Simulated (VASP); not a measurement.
# SiTe2 (P1) in VASP: further runs, part 2 of 2

VASP 6.6.1. The steps go on from the part before.

### 3 Single point, PBEsol

INCAR

```
ALGO = Normal
EDIFF = 1E-6
ENCUT = 500
GGA = PS
GGA_COMPAT = False
ISIF = 2
ISMEAR = -1
LASPH = True
LCHARG = False
LREAL = False
LWAVE = False
NBANDS = 15
NELM = 120
PREC = Accurate
SIGMA = 0.1
```

KPOINTS

```
k-points
0
Gamma
  4 4 2
```

POSCAR

```
SiTe2
1.0
    3.7549300000     -0.0762600000     -0.1618500000
   -1.9435100000      3.3680800000      0.1578500000
   -0.3014700000      0.1654500000      7.1592600000
Si Te
1 2
Direct
    0.9977700000      0.9954500000      0.9996600000
    0.3408200000      0.6612300000      0.7749800000
    0.6596635179      0.3295585008      0.2280023152
```

Potentials or basis: VASP PAW PBE potentials, release 64 (Si, Te).

Launch:

```bash
cat potpaw_PBE.64/Si/POTCAR potpaw_PBE.64/Te/POTCAR > POTCAR
mpirun -np 1 vasp_std > vasp.out
```

OUTCAR:

```text
EDIFF = 1E-6
   ENCUT = 500
   GGA = PS
   ISIF = 2
   ISMEAR = -1
   LASPH = True
   LREAL = False
   NELM = 120
   PREC = Accurate

 ion  position               nearest neighbor table
   1  0.998  0.995  1.000-   2 2.59   3 2.62   2 2.68   3 2.69   2 2.90   3 2.90
   2  0.341  0.661  0.775-   1 2.59   1 2.68   1 2.90
   3  0.660  0.330  0.228-   1 2.62   1 2.69   1 2.90

  LATTYP: Found a triclinic cell.
 ALAT       =     3.7591901142
 B/A-ratio  =     0.9994984067
 C/A-ratio  =     1.9066644963
 COS(alpha) =     0.0011174754
 COS(beta)  =     0.0854861196
 COS(gamma) =     0.4638326784

  Lattice vectors:

 A1 = (  -3.7549300000,   0.0762600000,   0.1618500000)
 A2 = (  -1.8114200000,  -3.2918200000,   0.0040000000)
 A3 = (  -0.3014700000,   0.1654500000,   7.1592600000)

Analysis of symmetry for initial positions (statically):
=====================================================================
 Subroutine PRICEL returns:
 Original cell was already a primitive cell.

 Routine SETGRP: Setting up the symmetry group for a
 triclinic supercell.

 Subroutine GETGRP returns: Found  1 space group operations
 (whereof  1 operations were pure point group operations)
 out of a pool of  2 trial point group operations.

The static configuration has the point symmetry C_1 .

Analysis of symmetry for dynamics (positions and initial velocities):
=====================================================================
 Subroutine PRICEL returns:
 Original cell was already a primitive cell.

 Routine SETGRP: Setting up the symmetry group for a
 triclinic supercell.

 Subroutine GETGRP returns: Found  1 space group operations
 (whereof  1 operations were pure point group operations)
 out of a pool of  2 trial point group operations.

The dynamic configuration has the point symmetry C_1 .

 Subroutine INISYM returns: Found  1 space group operations
 (whereof  1 operations are pure point group operations),
 and found     1 'primitive' translations

----------------------------------------------------------------------------------------

                                     Primitive cell

  volume of cell :      89.2747

  direct lattice vectors                    reciprocal lattice vectors
     3.754930000 -0.076260000 -0.161850000     0.269806062  0.155324104  0.007771761
    -1.943510000  3.368080000  0.157850000     0.005815615  0.300574962 -0.006701376
    -0.301470000  0.165450000  7.159260000     0.005971304 -0.003115762  0.140002692

  length of vectors
     3.759190114  3.891800435  7.167514326     0.311418189  0.300705899  0.140164611

  position of ions in fractional coordinates (direct lattice)
     0.997770000  0.995450000  0.999660000
     0.340820000  0.661230000  0.774980000
     0.659663518  0.329558501  0.228002315

  ion indices of the primitive-cell ions
   primitive index   ion index
                 1           1
                 2           2
                 3           3

----------------------------------------------------------------------------------------

 KPOINTS: k-points

Automatic generation of k-mesh.
 Grid dimensions read from file:
 generate k-points for:    4    4    2
[... 40 lines left out ...]
  0.500000  0.500000  0.500000      1.000000
   k-points           NKPTS =     20   k-points in BZ     NKDIM =     20   number of bands    NBANDS=     15
   number of dos      NEDOS =    301   number of ions     NIONS =      3
   total plane-waves  NPLWV =  42336
   dimension x,y,z NGX =    28 NGY =   28 NGZ =   54
   dimension x,y,z NGXF=    56 NGYF=   56 NGZF=  108
   ions per type =               1   2
   NGX,Y,Z   is equivalent  to a cutoff of  12.38, 11.96, 12.52 a.u.
   NGXF,Y,Z  is equivalent  to a cutoff of  24.77, 23.92, 25.05 a.u.
 SYSTEM =  unknown system
   PREC   = accura    normal or accurate (medium, high low for compatibility)
   ISTART =      0    job   : 0-new  1-cont  2-samecut
   ICHARG =      2    charge: 1-file 2-atom 10-const
   ISPIN  =      1    spin polarized calculation?
   LNONCOLLINEAR =      F non collinear calculations
   LSORBIT =      F    spin-orbit coupling
   LASPH  =      T    aspherical Exc in radial PAW
   ENCUT  =  500.0 eV  36.75 Ry    6.06 a.u.   6.85  7.10 13.07*2*pi/ulx,y,z
   NELM   =    120;   NELMIN=  2; NELMDL= -5     # of ELM steps
   EDIFF  = 0.1E-05   stopping-criterion for ELM
   LREAL  =      F    real-space projection
   EDIFFG = 0.1E-04   stopping-criterion for IOM
   NSW    =      0    number of steps for IOM
   IBRION =     -1    ionic relax: 0-MD 1-quasi-New 2-CG
   NFREE  =      0    steps in history (QN), initial steepest desc. (CG)
   ISIF   =      2    stress and relaxation
   ISYM   =      2    0-nonsym 1-usesym 2-fastsym
   POTIM  = 0.5000    time-step for ionic-motion
   TEBEG  =    0.0;   TEEND  =   0.0 temperature during run
   PSTRESS=    0.0 pullay stress
   NELECT =      16.0000    total number of electrons
   NUPDOWN=      -1.0000    fix difference up-down
   EMIN   =  10.00;   EMAX   =-10.00  energy-range for DOS
   EFERMI =   0.00;   METHOD = LEGACY
   ISMEAR =    -1;   SIGMA  =   0.10  broadening in eV -4-tet -1-fermi 0-gaus
   EFERMI_NEDOS =   21; number of points for ismear=-14 and -15
   IALGO  =     38    algorithm
   IMIX   =      4    mixing-type and parameters
     AMIX     =   0.40;   BMIX     =  1.00
     AMIX_MAG =   1.60;   BMIX_MAG =  1.00
  volume/ion in A,a.u.               =      29.76       200.82
  Fermi-wavevector in a.u.,A,eV,Ry     =   0.923008  1.744232 11.591397  0.851944
  Thomas-Fermi vector in A             =   2.048597
   LORBIT       =      0    0 simple, 1 ext, 2 COOP (PROOUT), +10 PAW based schemes
   GGA     = PS    functional components
   LHFCALC =     F    Hartree Fock is set to
   AEXX    =    0.0000 exact exchange contribution
   IVDW    =     0    specifies the selected vdW correction
   LEPSILON=     F    determine dielectric tensor
   LRPA    =     F    only Hartree local field effects (RPA)
 non-spin polarized calculation
  energy-cutoff  :      500.00
  volume of cell :       89.27
 maximum number of plane-waves:      2278
   NGX = 13   NGY = 15   NGZ = 27

 number of electron      16.0000000 magnetization

 Free energy of the ion-electron system (eV)
  ---------------------------------------------------
  ext. energy  EPLUGINS =         0.00000000
  ---------------------------------------------------
  free energy    TOTEN  =       -12.48172863 eV

  energy without entropy =      -12.41862282  energy(sigma->0) =      -12.45017572

 E-fermi :   5.3997     XC(G=0):  -9.1018

 val. band max:        5.3928888770   @ k =   0.0000  -0.0000   0.5000
 cond. band min:       5.4406233231   @ k =   0.0000  -0.0000   0.5000
 fundamental gap:      0.0477344461
 Fermi energy:         5.3997296607

 k-point     1 :       0.0000    0.0000    0.0000
  band No.  band energies     occupation
      1      -8.0994      2.00000
      2      -6.1638      2.00000
      3      -1.0600      2.00000
      4       4.0427      2.00000
      5       4.3897      1.99992
      6       5.1728      1.81255
      7       5.3610      1.19140
      8       5.4516      0.74645
      9       6.3023      0.00024
     10       7.3701      0.00000
     11       8.6670      0.00000
     12       9.6760      0.00000
     13      10.0599      0.00000
     14      11.7567      0.00000
[... 329 lines left out ...]
      2      -5.6108      2.00000
      3      -1.8789      2.00000
      4      -0.1817      2.00000
      5       2.5383      2.00000
      6       3.1282      2.00000
      7       3.5491      2.00000
      8       4.7564      1.99679
      9       4.8155      1.99421
     10       7.5679      0.00000
     11       9.1603      0.00000
     12       9.2685      0.00000
     13      10.2097      0.00000
     14      13.3369      0.00000
     15      13.6667      0.00000

------------------------ aborting loop because EDIFF is reached ----------------------------------------

  FORCE on cell =-STRESS in cart. coord.  units (eV):
  Direction    XX          YY          ZZ          XY          YZ          ZX
  --------------------------------------------------------------------------------------
  -------------------------------------------------------------------------------------
  Total       -0.4739478     -0.0136449     -0.2557785      0.9227394     -0.4615114      1.5821180
  in kB       -8.5057546     -0.2448790     -4.5903559     16.5600417     -8.2825647     28.3936511
  external PRESSURE =      -4.4469965 kB  Pullay stress =       0.0000000 kB

 VOLUME and BASIS-vectors are now :
 -----------------------------------------------------------------------------
  energy-cutoff  :      500.00
  volume of cell :       89.27
      direct lattice vectors                 reciprocal lattice vectors
     3.754930000 -0.076260000 -0.161850000     0.269806062  0.155324104  0.007771761
    -1.943510000  3.368080000  0.157850000     0.005815615  0.300574962 -0.006701376
    -0.301470000  0.165450000  7.159260000     0.005971304 -0.003115762  0.140002692

 POSITION                                       TOTAL-FORCE (eV/Angst)
 -----------------------------------------------------------------------------------
      1.51052      3.44206      7.15247         0.084259      0.006167      0.136329
     -0.23899      2.32931      5.59750        -0.511044      0.117118     -0.115318
      1.76775      1.09740      1.57758         0.426785     -0.123285     -0.021011
 -----------------------------------------------------------------------------------
    total drift:                               -0.000019     -0.000007      0.000006

  FREE ENERGIE OF THE ION-ELECTRON SYSTEM (eV)
  ---------------------------------------------------
  free  energy   TOTEN  =       -12.4817286251 eV

  energy  without entropy=      -12.4186228205  energy(sigma->0) =      -12.45017572
```

OSZICAR:

```text
N       E                     dE             d eps       ncg     rms          rms(c)
DAV:   1     0.507585293597E+02    0.50759E+02   -0.55101E+03   600   0.805E+02
DAV:   2    -0.913736675925E+01   -0.59896E+02   -0.55228E+02   783   0.128E+02
DAV:   3    -0.125210793758E+02   -0.33837E+01   -0.33442E+01   747   0.319E+01
DAV:   4    -0.125891793711E+02   -0.68100E-01   -0.68090E-01   904   0.521E+00
DAV:   5    -0.125896449677E+02   -0.46560E-03   -0.46558E-03   811   0.411E-01    0.895E+00
DAV:   6    -0.125075332546E+02    0.82112E-01   -0.55013E-02   705   0.161E+00    0.490E+00
DAV:   7    -0.124816578324E+02    0.25875E-01   -0.52964E-02   782   0.130E+00    0.607E-01
DAV:   8    -0.124817198969E+02   -0.62064E-04   -0.60362E-03   656   0.460E-01    0.298E-01
DAV:   9    -0.124817418231E+02   -0.21926E-04   -0.46521E-04   865   0.126E-01    0.130E-01
DAV:  10    -0.124817276649E+02    0.14158E-04   -0.17100E-04   698   0.715E-02    0.151E-02
DAV:  11    -0.124817279873E+02   -0.32241E-06   -0.23467E-05   789   0.274E-02    0.113E-02
DAV:  12    -0.124817286251E+02   -0.63778E-06   -0.19892E-06   706   0.831E-03
   1 F= -.12481729E+02 E0= -.12450176E+02  d E =-.631058E-01
```

It took 13 s on 1 thread of Intel Xeon 6975P-C (Granite Rapids), shared host; peak memory 0.2 GiB.

Results:

```
Free energy            : -12.4817 eV
Pressure               : -0.4 GPa
Largest force          : 0.537 eV/Å
Band gap on the k mesh : zero (bands 8 and 9 overlap by 0.64 eV)
```

Forces in eV/Å, atoms in the order of the input:
```
Si   0.084  0.006  0.136
Te  -0.511  0.117 -0.115
Te   0.427 -0.123 -0.021
```

Caveat: the k points lie up to 0.47 Å⁻¹ apart, too coarse for converged energies and pressures of a metal; the PAW data sets were made with another functional, which shifts forces and pressure a little; spin-orbit coupling is left out, which moves the levels of the heavy elements.

### 4 Single point, PBEsol

This run uses another cell than the first one, of 29.91 Å³/atom.

INCAR

```
ALGO = Normal ; EDIFF = 1E-6
ENCUT = 500 ; GGA = PS
GGA_COMPAT = False ; ISIF = 2
ISMEAR = -1 ; LASPH = True
LCHARG = False ; LREAL = False
LWAVE = False ; NBANDS = 15
NELM = 120 ; PREC = Accurate
SIGMA = 0.1
```

KPOINTS is that of step 3.

POSCAR

```
SiTe2
1.0
    3.7611778152     -0.0763868888     -0.1621193017
   -1.9467437996      3.3736841368      0.1581126461
   -0.3019716149      0.1657252917      7.1711722682
Si Te
1 2
Direct
    0.9977700000      0.9954500000      0.9996600000
    0.3408200000      0.6612300000      0.7749800000
    0.6627700000      0.3355700000      0.2279400000
```

Potentials or basis: VASP PAW PBE potentials, release 64 (Si, Te).

Launch:

```bash
cat potpaw_PBE.64/Si/POTCAR potpaw_PBE.64/Te/POTCAR > POTCAR
mpirun -np 1 vasp_std > vasp.out
```

OUTCAR:

```text
EDIFF = 1E-6
   ENCUT = 500
   GGA = PS
   ISIF = 2
   ISMEAR = -1
   LASPH = True
   LREAL = False
   NELM = 120
   PREC = Accurate

 ion  position               nearest neighbor table
   1  0.998  0.995  1.000-   2 2.60   3 2.63   3 2.68   2 2.68   2 2.90   3 2.91
   2  0.341  0.661  0.775-   1 2.60   1 2.68   1 2.90
   3  0.663  0.336  0.228-   1 2.63   1 2.68   1 2.91

  LATTYP: Found a triclinic cell.
 ALAT       =     3.7654450178
 B/A-ratio  =     0.9994984067
 C/A-ratio  =     1.9066644963
 COS(alpha) =     0.0011174754
 COS(beta)  =     0.0854861196
 COS(gamma) =     0.4638326784

  Lattice vectors:

 A1 = (  -3.7611778152,   0.0763868888,   0.1621193017)
 A2 = (  -1.8144340156,  -3.2972972480,   0.0040066556)
 A3 = (  -0.3019716149,   0.1657252917,   7.1711722682)

Analysis of symmetry for initial positions (statically):
=====================================================================
 Subroutine PRICEL returns:
 Original cell was already a primitive cell.

 Routine SETGRP: Setting up the symmetry group for a
 triclinic supercell.

 Subroutine GETGRP returns: Found  1 space group operations
[... 176 lines left out ...]
      7       5.3025      1.23243
      8       5.4229      0.65046
      9       6.2128      0.00036
     10       7.2843      0.00000
     11       8.6485      0.00000
     12       9.5740      0.00000
     13      10.0096      0.00000
     14      11.7004      0.00000
[... 329 lines left out ...]
      2      -5.6464      2.00000
      3      -1.9052      2.00000
      4      -0.2077      2.00000
      5       2.5007      2.00000
      6       3.0789      2.00000
      7       3.4985      2.00000
      8       4.7021      1.99693
      9       4.7554      1.99477
     10       7.5118      0.00000
     11       9.1137      0.00000
     12       9.2176      0.00000
     13      10.1179      0.00000
     14      13.2682      0.00000
     15      13.5944      0.00000

------------------------ aborting loop because EDIFF is reached ----------------------------------------

  FORCE on cell =-STRESS in cart. coord.  units (eV):
  Direction    XX          YY          ZZ          XY          YZ          ZX
  --------------------------------------------------------------------------------------
  -------------------------------------------------------------------------------------
  Total       -0.6593657     -0.1373855     -0.3617200      0.9098714     -0.5254324      1.5419213
  in kB      -11.7745060     -2.4533372     -6.4593506     16.2478659     -9.3828157     27.5345853
  external PRESSURE =      -6.8957312 kB  Pullay stress =       0.0000000 kB

 VOLUME and BASIS-vectors are now :
 -----------------------------------------------------------------------------
  energy-cutoff  :      500.00
  volume of cell :       89.72
      direct lattice vectors                 reciprocal lattice vectors
     3.761177815 -0.076386889 -0.162119302     0.269357878  0.155066090  0.007758851
    -1.946743800  3.373684137  0.158112646     0.005805955  0.300075667 -0.006690244
    -0.301971615  0.165725292  7.171172268     0.005961385 -0.003110586  0.139770129

 POSITION                                       TOTAL-FORCE (eV/Angst)
 -----------------------------------------------------------------------------------
      1.51304      3.44779      7.16437         0.114735      0.033829      0.112544
     -0.23938      2.33318      5.60681        -0.511120      0.124901     -0.073429
      1.77070      1.11926      1.58021         0.396384     -0.158730     -0.039116
 -----------------------------------------------------------------------------------
    total drift:                               -0.000030     -0.000020      0.000014

  FREE ENERGIE OF THE ION-ELECTRON SYSTEM (eV)
  ---------------------------------------------------
  free  energy   TOTEN  =       -12.4773081319 eV

  energy  without entropy=      -12.4150831088  energy(sigma->0) =      -12.44619562
```

OSZICAR:

```text
N       E                     dE             d eps       ncg     rms          rms(c)
DAV:   1     0.494102660087E+02    0.49410E+02   -0.54861E+03   600   0.803E+02
DAV:   2    -0.917585498200E+01   -0.58586E+02   -0.53523E+02   789   0.124E+02
DAV:   3    -0.125138571088E+02   -0.33380E+01   -0.32858E+01   754   0.317E+01
DAV:   4    -0.125828550625E+02   -0.68998E-01   -0.68982E-01   890   0.526E+00
DAV:   5    -0.125833869593E+02   -0.53190E-03   -0.53179E-03   782   0.410E-01    0.887E+00
DAV:   6    -0.125030110649E+02    0.80376E-01   -0.54070E-02   719   0.157E+00    0.486E+00
DAV:   7    -0.124772251291E+02    0.25786E-01   -0.53256E-02   747   0.130E+00    0.585E-01
DAV:   8    -0.124772983616E+02   -0.73233E-04   -0.60665E-03   663   0.460E-01    0.297E-01
DAV:   9    -0.124773204293E+02   -0.22068E-04   -0.46627E-04   836   0.126E-01    0.130E-01
DAV:  10    -0.124773070211E+02    0.13408E-04   -0.17570E-04   698   0.721E-02    0.150E-02
DAV:  11    -0.124773075705E+02   -0.54935E-06   -0.23826E-05   803   0.275E-02    0.114E-02
DAV:  12    -0.124773081319E+02   -0.56142E-06   -0.17836E-06   676   0.789E-03
   1 F= -.12477308E+02 E0= -.12446196E+02  d E =-.622250E-01
```

stdout:

```text
POSCAR found type information on POSCAR SiTe
 POSCAR found :  2 types and       3 ions
 scaLAPACK will be used
 -----------------------------------------------------------------------------
|                                                                             |
|                                                                             |
|     You enforced a specific xc type in the INCAR file but a different       |
|     I HOPE YOU KNOW WHAT YOU ARE DOING!                                     |
|                                                                             |
 -----------------------------------------------------------------------------

 LDA part: xc-table for (Slater+PW92), standard interpolation
 POSCAR, INCAR and KPOINTS ok, starting setup
 FFT: planning ... GRIDC
 FFT: planning ... GRID_SOFT
 FFT: planning ... GRID
 WAVECAR not read
 entering main loop
```

It took 12 s on 1 thread of Intel Xeon 6975P-C (Granite Rapids), shared host; peak memory 0.2 GiB.

What came out:

```yaml
Free_energy: -12.4773 eV
Pressure: -0.7 GPa
Largest_force: 0.531 eV/Å
Band_gap_on_the_k_mesh: zero (bands 8 and 9 overlap by 0.67 eV)
```

Forces on the atoms (eV/Å):
```
Si   0.115  0.034  0.113
Te  -0.511  0.125 -0.073
Te   0.396 -0.159 -0.039
```

Caveat: the k points lie up to 0.47 Å⁻¹ apart, too coarse for converged energies and pressures of a metal; the PAW data sets were made with another functional, which shifts forces and pressure a little; spin-orbit coupling is left out, which moves the levels of the heavy elements.

### 5 Summary

```csv
cell,gap on the mesh (eV),pressure (GPa),largest force (eV/Å)
"a = 3.759, b = 3.892, c = 7.168 Å, angles 85.3, 94.9, 121.2°, 3 atoms, atomic positions A",none,-0.4,0.56
"a = 3.759, b = 3.892, c = 7.168 Å, angles 85.3, 94.9, 121.2°, 3 atoms, atomic positions B",none,-0.4,0.54
"a = 3.765, b = 3.898, c = 7.179 Å, angles 85.3, 94.9, 121.2°, 3 atoms, atomic positions C",none,-0.7,0.53
```

Alike in all rows: task single point; level PBEsol; potentials or basis VASP PAW PBE potentials, release 64 (Si, Te); no spin polarisation; k mesh 4 × 4 × 2; cutoff (eV) 500; smearing fermi-dirac 0.1 eV.

Caveats: all runs use coarse meshes; the PAW data sets were made with another functional, which shifts forces and pressure a little; spin-orbit coupling is left out, which moves the levels of the heavy elements.

Absolute energies hang on the potentials; compare differences alone.
